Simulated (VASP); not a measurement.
# TaRu (Cmmm) in VASP: a series of runs

TaRu is run at these levels: PBEsol; tasks: single point.

Everything below comes from runs of VASP 6.6.1. Logs are shortened: lines on timing, memory, paths and dates and some standing lists are left out, and cuts for length are marked.

### Step 1. The cell of the first run

The structure is orthorhombic, space group Cmmm (No. 65). Conventional cell: a = 3.441 Å, b = 4.871 Å, c = 3.829 Å, α = 90.00°, β = 90.00°, γ = 90.00°. Ta (site symmetry mmm) has 8 Ru at 2.57 to 3.10 Å and 6 Ta at 2.98 to 3.44 Å within 3.5 Å. Within 3.5 Å of Ru (site symmetry mmm) lie 8 Ta at 2.57 to 3.10 Å and 6 Ru at 2.98 to 3.44 Å.

### Step 2. Single point, PBEsol (strain +0.040 along x and y, -0.080 along z)

Contents of INCAR:

```
SYSTEM = TaRu
PREC     = Accurate       ! precision mode
ENCUT    = 520            ! plane-wave cutoff, eV
EDIFF    = 1E-6           ! SCF threshold, eV
ISMEAR   = 0              ! smearing method
SIGMA    = 0.15           ! smearing width, eV
LREAL    = .FALSE.        ! projectors in reciprocal space
LASPH    = .TRUE.         ! aspherical terms in the spheres
NELM     = 60             ! most SCF steps
ALGO     = Fast           ! electronic algorithm
ISIF     = 2              ! what is computed and relaxed
LWAVE    = .FALSE.        ! write WAVECAR
LCHARG   = .FALSE.        ! write CHGCAR
GGA      = PS             ! functional
NBANDS   = 20             ! bands
```

Contents of KPOINTS:

```
regular mesh
0
G
  18 18 12
  0 0 0
```

Contents of POSCAR:

```
TaRu
1.0
    1.7202868800     -2.4352775200      0.0000000000
    1.7202868800      2.4352775200      0.0000000000
    0.0000000000      0.0000000000      3.8294291600
Ta Ru
1 1
Direct
    0.5000000000      0.5000000000      0.5000000000
    0.0000000000      0.0000000000      0.0000000000
```

Potentials or basis: VASP PAW PBE potentials, release 64 (Ta_pv, Ru_pv).

Command:

```sh
$ cat potpaw_PBE.64/Ta_pv/POTCAR potpaw_PBE.64/Ru_pv/POTCAR > POTCAR
$ mpirun -np 1 vasp_std > vasp.out
```

OUTCAR:

```text
SYSTEM = TaRu
   PREC = Accurate
   ENCUT = 520
   EDIFF = 1E-6
   ISMEAR = 0
   LREAL = .FALSE.
   LASPH = .TRUE.
   NELM = 60
   ISIF = 2
   GGA = PS

 ion  position               nearest neighbor table
   1  0.500  0.500  0.500-   2 2.57   2 2.57   2 2.57   2 2.57   2 3.10   2 3.10   2 3.10   2 3.10

   2  0.000  0.000  0.000-   1 2.57   1 2.57   1 2.57   1 2.57   1 3.10   1 3.10   1 3.10   1 3.10

  LATTYP: Found a base centered orthorhombic cell.
 ALAT       =     3.4405737600
 B/A-ratio  =     1.4156229105
 C/A-ratio  =     1.1130205097

  Lattice vectors:

 A1 = (   1.7202868800,  -2.4352775200,   0.0000000000)
 A2 = (   1.7202868800,   2.4352775200,   0.0000000000)
 A3 = (   0.0000000000,   0.0000000000,   3.8294291600)

Analysis of symmetry for initial positions (statically):
=====================================================================
 Subroutine PRICEL returns:
 Original cell was already a primitive cell.

 Routine SETGRP: Setting up the symmetry group for a
 base centered orthorhombic supercell.

 Subroutine GETGRP returns: Found  8 space group operations
 (whereof  8 operations were pure point group operations)
 out of a pool of  8 trial point group operations.

The static configuration has the point symmetry D_2h.

Analysis of symmetry for dynamics (positions and initial velocities):
=====================================================================
 Subroutine PRICEL returns:
 Original cell was already a primitive cell.

 Routine SETGRP: Setting up the symmetry group for a
 base centered orthorhombic supercell.

 Subroutine GETGRP returns: Found  8 space group operations
 (whereof  8 operations were pure point group operations)
 out of a pool of  8 trial point group operations.

The dynamic configuration has the point symmetry D_2h.

 Subroutine INISYM returns: Found  8 space group operations
 (whereof  8 operations are pure point group operations),
 and found     1 'primitive' translations

----------------------------------------------------------------------------------------

                                     Primitive cell

  volume of cell :      32.0858

  direct lattice vectors                    reciprocal lattice vectors
     1.720286880 -2.435277520  0.000000000     0.290649197 -0.205315409  0.000000000
     1.720286880  2.435277520  0.000000000     0.290649197  0.205315409  0.000000000
     0.000000000  0.000000000  3.829429160     0.000000000  0.000000000  0.261135527

  length of vectors
     2.981604191  2.981604191  3.829429160     0.355853021  0.355853021  0.261135527

  position of ions in fractional coordinates (direct lattice)
     0.500000000  0.500000000  0.500000000
     0.000000000  0.000000000  0.000000000

  ion indices of the primitive-cell ions
   primitive index   ion index
                 1           1
                 2           2

----------------------------------------------------------------------------------------

 KPOINTS: regular mesh

Automatic generation of k-mesh.
 Grid dimensions read from file:
 generate k-points for:   18   18   12

 Generating k-lattice:

  Cartesian coordinates                     Fractional coordinates (reciprocal lattice)
     0.016147178 -0.011406412  0.000000000     0.055555556 -0.000000000  0.000000000
     0.016147178  0.011406412  0.000000000    -0.000000000  0.055555556  0.000000000
     0.000000000  0.000000000  0.021761294     0.000000000  0.000000000  0.083333333

  Length of vectors
     0.019769612  0.019769612  0.021761294

  Shift w.r.t. Gamma in fractional coordinates (k-lattice)
     0.000000000  0.000000000  0.000000000

 Subroutine IBZKPT returns following result:
 ===========================================

 Found    637 irreducible k-points:

 Following reciprocal coordinates:
            Coordinates               Weight
  0.000000  0.000000  0.000000      1.000000
  0.055556 -0.000000  0.000000      4.000000
  0.111111 -0.000000  0.000000      4.000000
  0.166667  0.000000  0.000000      4.000000
  0.222222 -0.000000  0.000000      4.000000
  0.277778 -0.000000  0.000000      4.000000
[... 16 lines left out ...]
 -0.277778  0.055556  0.000000      4.000000
 -0.222222  0.055556  0.000000      4.000000
 [... further k-points ...]
   k-points           NKPTS =    637   k-points in BZ     NKDIM =    637   number of bands    NBANDS=     20
   number of dos      NEDOS =    301   number of ions     NIONS =      2
   total plane-waves  NPLWV =  16128
   dimension x,y,z NGX =    24 NGY =   24 NGZ =   28
   dimension x,y,z NGXF=    48 NGYF=   48 NGZF=   56
   ions per type =               1   1
   NGX,Y,Z   is equivalent  to a cutoff of  13.38, 13.38, 12.16 a.u.
   NGXF,Y,Z  is equivalent  to a cutoff of  26.76, 26.76, 24.31 a.u.
 SYSTEM =  TaRu
   PREC   = accura    normal or accurate (medium, high low for compatibility)
   ISTART =      0    job   : 0-new  1-cont  2-samecut
   ICHARG =      2    charge: 1-file 2-atom 10-const
[... 76 lines left out ...]
  band No.  band energies     occupation
      1     -34.0635      2.00000
      2     -33.8452      2.00000
      3     -33.7461      2.00000
      4     -25.8595      2.00000
      5     -25.6309      2.00000
      6     -25.5328      2.00000
[... 12 lines left out ...]
     19      18.9937      0.00000
     20      19.6182      0.00000

 k-point     3 :       0.1111   -0.0000    0.0000
  band No.  band energies     occupation
      1     -34.0585      2.00000
      2     -33.8535      2.00000
      3     -33.7554      2.00000
      4     -25.8622      2.00000
      5     -25.6701      2.00000
      6     -25.5524      2.00000
[... 12 lines left out ...]
     19      19.2990      0.00000
     20      21.5091      0.00000

 k-point     4 :       0.1667    0.0000    0.0000
  band No.  band energies     occupation
      1     -34.0508      2.00000
      2     -33.8693      2.00000
      3     -33.7663      2.00000
      4     -25.8665      2.00000
      5     -25.7430      2.00000
      6     -25.5686      2.00000
[... 12 lines left out ...]
     19      19.1043      0.00000
     20      21.2154      0.00000

 k-point     5 :       0.2222   -0.0000    0.0000
  band No.  band energies     occupation
      1     -34.0413      2.00000
      2     -33.8933      2.00000
      3     -33.7752      2.00000
      4     -25.8717      2.00000
      5     -25.8389      2.00000
      6     -25.5806      2.00000
[... 12 lines left out ...]
     19      18.2834      0.00000
     20      21.4639      0.00000

 k-point     6 :       0.2778   -0.0000    0.0000
  band No.  band energies     occupation
      1     -34.0312      2.00000
      2     -33.9223      2.00000
      3     -33.7808      2.00000
      4     -25.9423      2.00000
      5     -25.8773      2.00000
      6     -25.5903      2.00000
[... 12 lines left out ...]
     19      19.4009      0.00000
     20      21.6511      0.00000

 k-point     7 :       0.3333   -0.0000    0.0000
  band No.  band energies     occupation
      1     -34.0217      2.00000
      2     -33.9516      2.00000
      3     -33.7839      2.00000
      4     -26.0389      2.00000
      5     -25.8825      2.00000
      6     -25.5984      2.00000
[... 12 lines left out ...]
     19      20.5281      0.00000
     20      21.3059      0.00000
[... 277 lines left out ...]
 k-point    20 :      -0.4444    0.0556    0.0000
  band No.  band energies     occupation
      1     -34.0107      2.00000
      2     -33.9910      2.00000
      3     -33.7919      2.00000
      4     -26.1576      2.00000
      5     -25.8820      2.00000
      6     -25.6185      2.00000
[... 12 lines left out ...]
     19      19.6257      0.00000
     20      20.8853      0.00000

 k-point    21 :      -0.3889    0.0556    0.0000
  band No.  band energies     occupation
      1     -34.0172      2.00000
      2     -33.9740      2.00000
      3     -33.7909      2.00000
      4     -26.1025      2.00000
      5     -25.8759      2.00000
      6     -25.6113      2.00000
[... 12 lines left out ...]
     19      21.0036      0.00000
     20      21.4776      0.00000

 k-point    22 :      -0.3333    0.0556    0.0000
  band No.  band energies     occupation
      1     -34.0258      2.00000
      2     -33.9487      2.00000
      3     -33.7893      2.00000
      4     -26.0211      2.00000
      5     -25.8695      2.00000
      6     -25.6033      2.00000
[... 12 lines left out ...]
     19      20.3431      0.00000
     20      21.4006      0.00000

 k-point    23 :      -0.2778    0.0556    0.0000
  band No.  band energies     occupation
      1     -34.0357      2.00000
      2     -33.9189      2.00000
      3     -33.7864      2.00000
      4     -25.9224      2.00000
      5     -25.8635      2.00000
      6     -25.5954      2.00000
[... 12 lines left out ...]
     19      19.1141      0.00000
     20      19.8916      0.00000

 k-point    24 :      -0.2222    0.0556    0.0000
  band No.  band energies     occupation
      1     -34.0454      2.00000
      2     -33.8899      2.00000
      3     -33.7810      2.00000
      4     -25.8587      2.00000
      5     -25.8184      2.00000
      6     -25.5880      2.00000
[... 12 lines left out ...]
     19      18.8214      0.00000
     20      19.9609      0.00000

 [... further k-points ...]
[... 5 lines left out ...]
  --------------------------------------------------------------------------------------
  -------------------------------------------------------------------------------------
  Total        0.8449275     -3.6177912      0.9875359     -0.0000000      0.0000000      0.0000000
  in kB       42.1906934   -180.6511390     49.3117124     -0.0000000      0.0000000      0.0000000
  external PRESSURE =     -29.7162444 kB  Pullay stress =       0.0000000 kB

 VOLUME and BASIS-vectors are now :
 -----------------------------------------------------------------------------
  energy-cutoff  :      520.00
  volume of cell :       32.09
      direct lattice vectors                 reciprocal lattice vectors
     1.720286880 -2.435277520  0.000000000     0.290649197 -0.205315409  0.000000000
     1.720286880  2.435277520  0.000000000     0.290649197  0.205315409  0.000000000
     0.000000000  0.000000000  3.829429160     0.000000000  0.000000000  0.261135527

 POSITION                                       TOTAL-FORCE (eV/Angst)
 -----------------------------------------------------------------------------------
      1.72029      0.00000      1.91471         0.000000      0.000000      0.000000
      0.00000      0.00000      0.00000        -0.000000     -0.000000      0.000000
 -----------------------------------------------------------------------------------
    total drift:                                0.000000     -0.000000     -0.000000

  FREE ENERGIE OF THE ION-ELECTRON SYSTEM (eV)
  ---------------------------------------------------
  free  energy   TOTEN  =       -22.8253871797 eV

  energy  without entropy=      -22.8046443778  energy(sigma->0) =      -22.81501578
```

It took 5.6 min on 1 thread of Intel Xeon 8259CL, shared host; peak memory 0.49 GiB.

Results:

```yaml
Free_energy: -22.8254 eV
Pressure: -3.0 GPa
Band_gap_on_the_k_mesh: zero (an odd number of electrons rules out a gap without spin polarisation)
```

Levels at points of the mesh, in eV from the Fermi level:
| k point | band 11 | band 12 | band 13 | band 14 | band 15 | band 16 |
| --- | --- | --- | --- | --- | --- | --- |
| (0.00, 0.00, 0.00) | -2.10 | -0.66 | 0.30 | 1.70 | 3.15 | 3.95 |
| (0.50, 0.00, 0.00) | -1.71 | -1.32 | -1.02 | -0.42 | 2.38 | 2.73 |
| (0.50, 0.50, 0.00) | -0.14 | 0.48 | 2.03 | 3.52 | 4.28 | 5.61 |
| (0.00, 0.00, 0.50) | -1.32 | -1.31 | -1.00 | -0.95 | 1.02 | 1.66 |
| (0.50, 0.00, 0.50) | -0.82 | 0.87 | 1.03 | 1.04 | 1.86 | 3.14 |
| (0.50, 0.50, 0.50) | -2.20 | -0.96 | -0.28 | 0.62 | 2.18 | 5.32 |

Caveat: the cell differs from its parent crystal (strain +0.040 along x and y, -0.080 along z); the stress differs along the axes, from -18 to 5 GPa; the PAW data sets were made with another functional, which shifts forces and pressure a little; spin-orbit coupling is left out, which moves the levels of the heavy elements.

### Step 3. Single point, PBEsol (strain +0.000 along x and y, +0.040 along z)

Contents of INCAR:

```
ALGO = Fast
EDIFF = 1E-6
ENCUT = 520
GGA = PS
ISIF = 2
ISMEAR = 0
LASPH = True
LCHARG = False
LREAL = False
LWAVE = False
NBANDS = 20
NELM = 80
PREC = Accurate
SIGMA = 0.15
```

Contents of KPOINTS:

```
k-points
0
Gamma
  18 18 12
```

Contents of POSCAR:

```
TaRu
1.0
    1.6541220000     -2.3416130000      0.0000000000
    1.6541220000      2.3416130000      0.0000000000
    0.0000000000      0.0000000000      4.3289199200
Ta Ru
1 1
Direct
    0.5000000000      0.5000000000      0.5000000000
    0.0000000000      0.0000000000      0.0000000000
```

Potentials or basis: VASP PAW PBE potentials, release 64 (Ta_pv, Ru_pv).

Command:

```sh
$ cat potpaw_PBE.64/Ta_pv/POTCAR potpaw_PBE.64/Ru_pv/POTCAR > POTCAR
$ mpirun -np 1 vasp_std > vasp.out
```

Run time: 5.5 min. Hardware: 1 thread of Intel Xeon 8259CL, shared host; peak memory 0.51 GiB.

It converged, with:

```
Free energy            : -22.7985 eV
Pressure               : -17.4 GPa
Band gap on the k mesh : zero (an odd number of electrons rules out a gap without spin polarisation)
```

Stress tensor (GPa, compression positive):
```
-17.08   0.00   0.00
  0.00 -13.99   0.00
  0.00   0.00 -21.26
```

Levels at points of the mesh, in eV from the Fermi level:
```csv
k point,band 10,band 11,band 12,band 13,band 14,band 15
"(0.00, 0.00, 0.00)",-2.24,-1.44,-0.45,-0.22,0.66,1.88
"(0.50, 0.00, 0.00)",-2.49,-1.94,-1.39,-0.62,0.12,2.90
"(0.50, 0.50, 0.00)",-3.67,0.66,1.20,1.56,2.69,3.81
"(0.00, 0.00, 0.50)",-1.99,-1.24,-0.88,-0.62,-0.33,-0.19
"(0.50, 0.00, 0.50)",-2.85,-0.13,0.41,0.85,1.14,2.27
"(0.50, 0.50, 0.50)",-2.74,-1.92,-1.07,0.30,1.23,1.59
```

Caveat: the cell differs from its parent crystal (strain +0.000 along x and y, +0.040 along z); the stress differs along the axes, from -21 to -14 GPa; the PAW data sets were made with another functional, which shifts forces and pressure a little; spin-orbit coupling is left out, which moves the levels of the heavy elements.

### Step 4. Single point, PBEsol (strain -0.040 along x and y, -0.040 along z)

Contents of INCAR:

```
PREC = Accurate
ENCUT = 520
EDIFF = 1E-7
ISMEAR = 0
SIGMA = 0.15
LREAL = F
LASPH = T
NELM = 60
ALGO = Fast
ISIF = 2
LWAVE = F
LCHARG = F
GGA = PS
NBANDS = 20
```

Contents of KPOINTS:

```
regular mesh
0
Gamma
  18 18 12
```

Contents of POSCAR:

```
TaRu
1.0
    1.5879571200     -2.2479484800      0.0000000000
    1.5879571200      2.2479484800      0.0000000000
    0.0000000000      0.0000000000      3.9959260800
Ta Ru
1 1
Direct
    0.5000000000      0.5000000000      0.5000000000
    0.0000000000      0.0000000000      0.0000000000
```

Command:

```sh
$ cat potpaw_PBE.64/Ta_pv/POTCAR potpaw_PBE.64/Ru_pv/POTCAR > POTCAR
$ mpirun -np 1 vasp_std > vasp.out
```

Wall time 8.7 min (1 thread of Intel Xeon 8259CL, shared host); peak memory 0.44 GiB.

Results (log left out):

```yaml
Free_energy: -22.7386 eV
Pressure: 28.0 GPa
Band_gap_on_the_k_mesh: zero (an odd number of electrons rules out a gap without spin polarisation)
```

Stress tensor (GPa, compression positive):
```
29.76  0.00  0.00
 0.00 22.06  0.00
 0.00  0.00 32.31
```

Levels at points of the mesh, in eV from the Fermi level:
| k point | band 9 | band 10 | band 11 | band 12 | band 13 | band 14 | band 15 | band 16 | band 17 | band 18 |
| --- | --- | --- | --- | --- | --- | --- | --- | --- | --- | --- |
| (0.00, 0.00, 0.00) | -4.37 | -3.16 | -1.93 | -0.46 | -0.41 | 1.17 | 3.00 | 3.98 | 4.17 | 7.07 |
| (0.50, 0.00, 0.00) | -3.51 | -2.86 | -2.26 | -1.83 | -0.87 | 0.08 | 3.13 | 4.21 | 4.47 | 9.23 |
| (0.50, 0.50, 0.00) | -6.09 | -4.86 | 0.82 | 1.36 | 2.20 | 3.58 | 4.74 | 6.16 | 7.62 | 8.47 |
| (0.00, 0.00, 0.50) | -3.63 | -2.06 | -1.72 | -1.15 | -0.84 | -0.62 | -0.07 | 2.63 | 2.80 | 3.52 |
| (0.50, 0.00, 0.50) | -4.06 | -3.65 | -0.33 | 0.71 | 1.09 | 1.76 | 2.77 | 4.14 | 4.64 | 7.25 |
| (0.50, 0.50, 0.50) | -4.17 | -3.50 | -2.37 | -1.26 | 0.05 | 1.42 | 1.91 | 7.46 | 8.06 | 8.80 |

Caveat: the cell differs from its parent crystal (strain -0.040 along x and y, -0.040 along z); the stress differs along the axes, from 22 to 32 GPa; the PAW data sets were made with another functional, which shifts forces and pressure a little; spin-orbit coupling is left out, which moves the levels of the heavy elements.

### Step 5. Summary

| cell | further INCAR settings | gap on the mesh (eV) | pressure (GPa) |
| --- | --- | --- | --- |
| a = 2.982, b = 2.982, c = 3.829 Å, angles 90.0, 90.0, 109.5°, 2 atoms | ALGO = Fast; EDIFF = 1e-06; NBANDS = 20 | none | -3.0 |
| a = 2.867, b = 2.867, c = 4.329 Å, angles 90.0, 90.0, 109.5°, 2 atoms | ALGO = Fast; EDIFF = 1e-06; NBANDS = 20 | none | -17.4 |
| a = 2.752, b = 2.752, c = 3.996 Å, angles 90.0, 90.0, 109.5°, 2 atoms | ALGO = Fast; EDIFF = 1e-07; NBANDS = 20 | none | 28.0 |

Alike in all rows: task single point; level PBEsol; potentials or basis VASP PAW PBE potentials, release 64 (Ta_pv, Ru_pv); no spin polarisation; k mesh 18 × 18 × 12; cutoff (eV) 520; smearing gaussian 0.15 eV.

Caveats: the PAW data sets were made with another functional, which shifts forces and pressure a little; spin-orbit coupling is left out, which moves the levels of the heavy elements; the stress differs along the axes, from -18 to 5 GPa (at least some runs); the stress differs along the axes, from -21 to -14 GPa (at least some runs); the stress differs along the axes, from 22 to 32 GPa (at least some runs).

Total energies depend on the potentials used, so only differences within one code and one set of settings carry meaning.
